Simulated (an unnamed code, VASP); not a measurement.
# Cross-check of HfNCl between VASP and the unnamed code, part 2 of 2

Aim: how closely do two programs agree when they are given the same cell, functional and k mesh? Of the first pair: The structure shown is the start of the unnamed-code relaxation below; VASP solves that cell, so the two are compared at the walk's first step.

VASP 6.6.1 and the unnamed code.

So far: Starting point; the unnamed code: relaxation, PBE with D3(BJ); VASP: single point, PBE with D3(BJ), start cell, pair 1.

## (4) Differences

Known differences besides the potentials themselves: the unnamed code cuts the interaction across the vacuum, VASP repeats the sheet with a dipole correction (LDIPOL); the data sets hold 76 valence electrons in the unnamed code (on its PAW soft_1 files) and 44 in VASP; the cutoff is 420 eV in the unnamed code and 520 eV in VASP. Total energies have different zeros and are not compared.

Forces (eV/Å; atoms numbered as in POSCAR):

```
atom       unnamed x, y, z          VASP x, y, z
 Cl1  0.000, 0.000, -0.096  0.000, 0.000, -0.032
 Cl2   0.000, 0.000, 0.096   0.000, 0.000, 0.032
 Hf3  0.000, 0.000, -0.164  0.000, 0.000, -0.051
 Hf4   0.000, 0.000, 0.164   0.000, 0.000, 0.051
  N5  0.000, 0.000, -0.048  0.000, 0.000, -0.022
  N6   0.000, 0.000, 0.048   0.000, 0.000, 0.022
```

The forces differ by 44 meV/Å r.m.s., where the r.m.s. force is 0.065 eV/Å in the unnamed code and 0.021 eV/Å in VASP: the atoms lie near their places of rest in VASP, so a percentage would say little (all taken over all components). Where the cell holds vacuum, a pressure given here is an average over it and none of the material.

## (5) the unnamed code: relaxation, PBE with D3(BJ)

This run makes the geometry at which the two programs are then compared.

The structure compared here is the end of the unnamed-code relaxation.

This is the run of step 2 again, met here at its other cell.

## (6) VASP: single point, PBE with D3(BJ), relaxed cell, pair 2

The same cell, functional, mesh and smearing now go to VASP, with its own data sets.

Contents of INCAR:

```
SYSTEM = HfNCl
PREC = Accurate
ENCUT = 520
EDIFF = 1E-06
NELM = 120
ISMEAR = -1
SIGMA = 0.02
LREAL = .FALSE.
ALGO = Normal
GGA = PE
IVDW = 12
NBANDS = 28
LASPH = .TRUE.
LORBIT = 11
LWAVE = .FALSE.
LCHARG = .FALSE.
ISIF = 2
LDIPOL = .TRUE.
IDIPOL = 3
DIPOL = 0.5 0.5 0.5
LVHAR = .TRUE.
GGA_COMPAT = .FALSE.
EFERMI = MIDGAP
NELMDL = -8
KPAR = 2
```

Contents of POSCAR:

```
HfNCl
1.0
    3.5745666342      0.0000000000      0.0000000000
   -1.7872833171      3.0956655128      0.0000000000
    0.0000000000      0.0000000000     39.6000000000
Cl Hf N
2 2 2
Direct
    0.6085988833      0.3914011167      0.4212121840
    0.6085988833      0.3914011167      0.5787878160
    0.9419322167      0.0580677833      0.4670029661
    0.2752655500      0.7247344500      0.5329970339
    0.2752655500      0.7247344500      0.4782992202
    0.9419322167      0.0580677833      0.5217007798
```

Contents of KPOINTS:

```
Automatic mesh
0
Gamma
9 9 1
0 0 0
```

The projector-augmented-wave data sets are Cl, Hf_pv and N (PBE family, release 64).

Run with:

```
mpirun -np 2 vasp_std
```

Numbers of over 12 decimals in the logs are rounded to 6 here.

The program printed:

```text
[... set-up lines as in an earlier step ...]
 entering main loop
       N       E                     dE             d eps       ncg     rms          rms(c)
DAV:   1     0.342953759509E+03    0.34295E+03   -0.19504E+04   848   0.119E+03
DAV:   2    -0.231747781580E+01   -0.34527E+03   -0.33853E+03   972   0.251E+02
DAV:   3    -0.590756987131E+02   -0.56758E+02   -0.56422E+02   784   0.102E+02
DAV:   4    -0.612861545876E+02   -0.22105E+01   -0.22011E+01   888   0.235E+01
[...]
DAV:  26    -0.514371922937E+02   -0.33540E-05   -0.71703E-08   492   0.131E-03    0.130E-03
DAV:  27    -0.514371938578E+02   -0.15641E-05   -0.26641E-08   448   0.851E-04    0.358E-04
DAV:  28    -0.514371945290E+02   -0.67120E-06   -0.92528E-09   448   0.483E-04
   1 F= -.52798592E+02 E0= -.52798592E+02  d E =0.000000E+00
```

From OUTCAR (step 6):

```text
 Edisp (eV)   -1.36140

  Total      -0.83360    -0.83360    -0.76193     0.00000     0.00000    -0.00000
  in kB      -3.04786    -3.04786    -2.78582     0.00000     0.00000    -0.00000
  external pressure =       -2.96 kB  Pullay stress =        0.00 kB

 POSITION                                       TOTAL-FORCE (eV/Angst)
 -----------------------------------------------------------------------------------
      1.47593      1.21165     16.68000         0.000000      0.000000      0.062064
      1.47593      1.21165     22.92000        -0.000000     -0.000000     -0.062064
      3.26322      0.17976     18.49332         0.000000     -0.000000      0.107427
     -0.31135      2.24354     21.10668         0.000000      0.000000     -0.107427
     -0.31135      2.24354     18.94065         0.000000     -0.000000      0.018858
      3.26322      0.17976     20.65935         0.000000      0.000000     -0.018858
 -----------------------------------------------------------------------------------
    total drift:                               -0.000009      0.000005     -0.000003

  FREE ENERGIE OF THE ION-ELECTRON SYSTEM (eV)
  ---------------------------------------------------
  free  energy   TOTEN  =       -52.7985918554 eV

  energy  without entropy=      -52.7985918554  energy(sigma->0) =      -52.79859186

[... 1 part as in an earlier step ...]

[... 2 further parts left out ...]
[key lines of the parts left out:]
E-fermi :  -3.2267
```

## (7) Differences

What differs besides the data sets and the points named for the pairs above, as far as they apply: the data sets hold 76 valence electrons in the unnamed code (on its PAW soft_1 files) and 44 in VASP. Total energies have different zeros and are not compared.

Both answers:

```
              quantity  unnamed  VASP  difference
gap on the k mesh (eV)   2.371  2.372      -0.001
```

Forces (eV/Å; atoms numbered as in POSCAR):

```
atom       unnamed x, y, z          VASP x, y, z
 Cl1   0.000, 0.000, 0.001   0.000, 0.000, 0.062
 Cl2  0.000, 0.000, -0.001  0.000, 0.000, -0.062
 Hf3  0.000, 0.000, -0.006   0.000, 0.000, 0.107
 Hf4   0.000, 0.000, 0.006  0.000, 0.000, -0.107
  N5  0.000, 0.000, -0.005   0.000, 0.000, 0.019
  N6   0.000, 0.000, 0.005  0.000, 0.000, -0.019
```

The forces differ by 44 meV/Å r.m.s., where the r.m.s. force is 0.003 eV/Å in the unnamed code and 0.042 eV/Å in VASP: the atoms lie near their places of rest in the unnamed code, so a percentage would say little (all taken over all components). A gap on the mesh is an upper bound, since the band edges may lie between its points; neither run holds spin-orbit coupling, which can move the band edges of a compound of Hf. Where the cell holds vacuum, a pressure given here is an average over it and none of the material.

## (8) Results

```json
{
 "r.m.s. force difference (single point, PBE with D3(BJ), start cell, pair 1)": "44 meV/Å",
 "r.m.s. force difference (single point, PBE with D3(BJ), relaxed cell, pair 2)": "44 meV/Å"
}
```

In words: The r.m.s. force difference is 44 meV/Å (single point, PBE with D3(BJ), start cell, pair 1), beyond the 12 meV/Å picked in this series as the mark of a large difference. The data sets hold unlike numbers of valence electrons (76 in the unnamed code and 44 in VASP), so part of the differences may come from the potentials. What causes the difference of the single point, PBE with D3(BJ), start cell, pair 1 pair stays open here. What causes the difference of the single point, PBE with D3(BJ), relaxed cell, pair 2 pair stays open here. How closely two codes agree says nothing of how well the functional describes the real material.

[Lines on the potential files, build, host, timing and source positions are cut from VASP's logs without a mark.]

[Logs are printed without paths, hosts, clocks, repeated set-up lines and the standing remarks that a program may print on its own settings, such as how far it seeks lower states.]

[Hosts, paths, dates, database ids (printed as entryN), source tags and the programs' standing remarks are cut or masked in the printed files.]

[VASP runs that did not converge can be left out without a line of their own.]
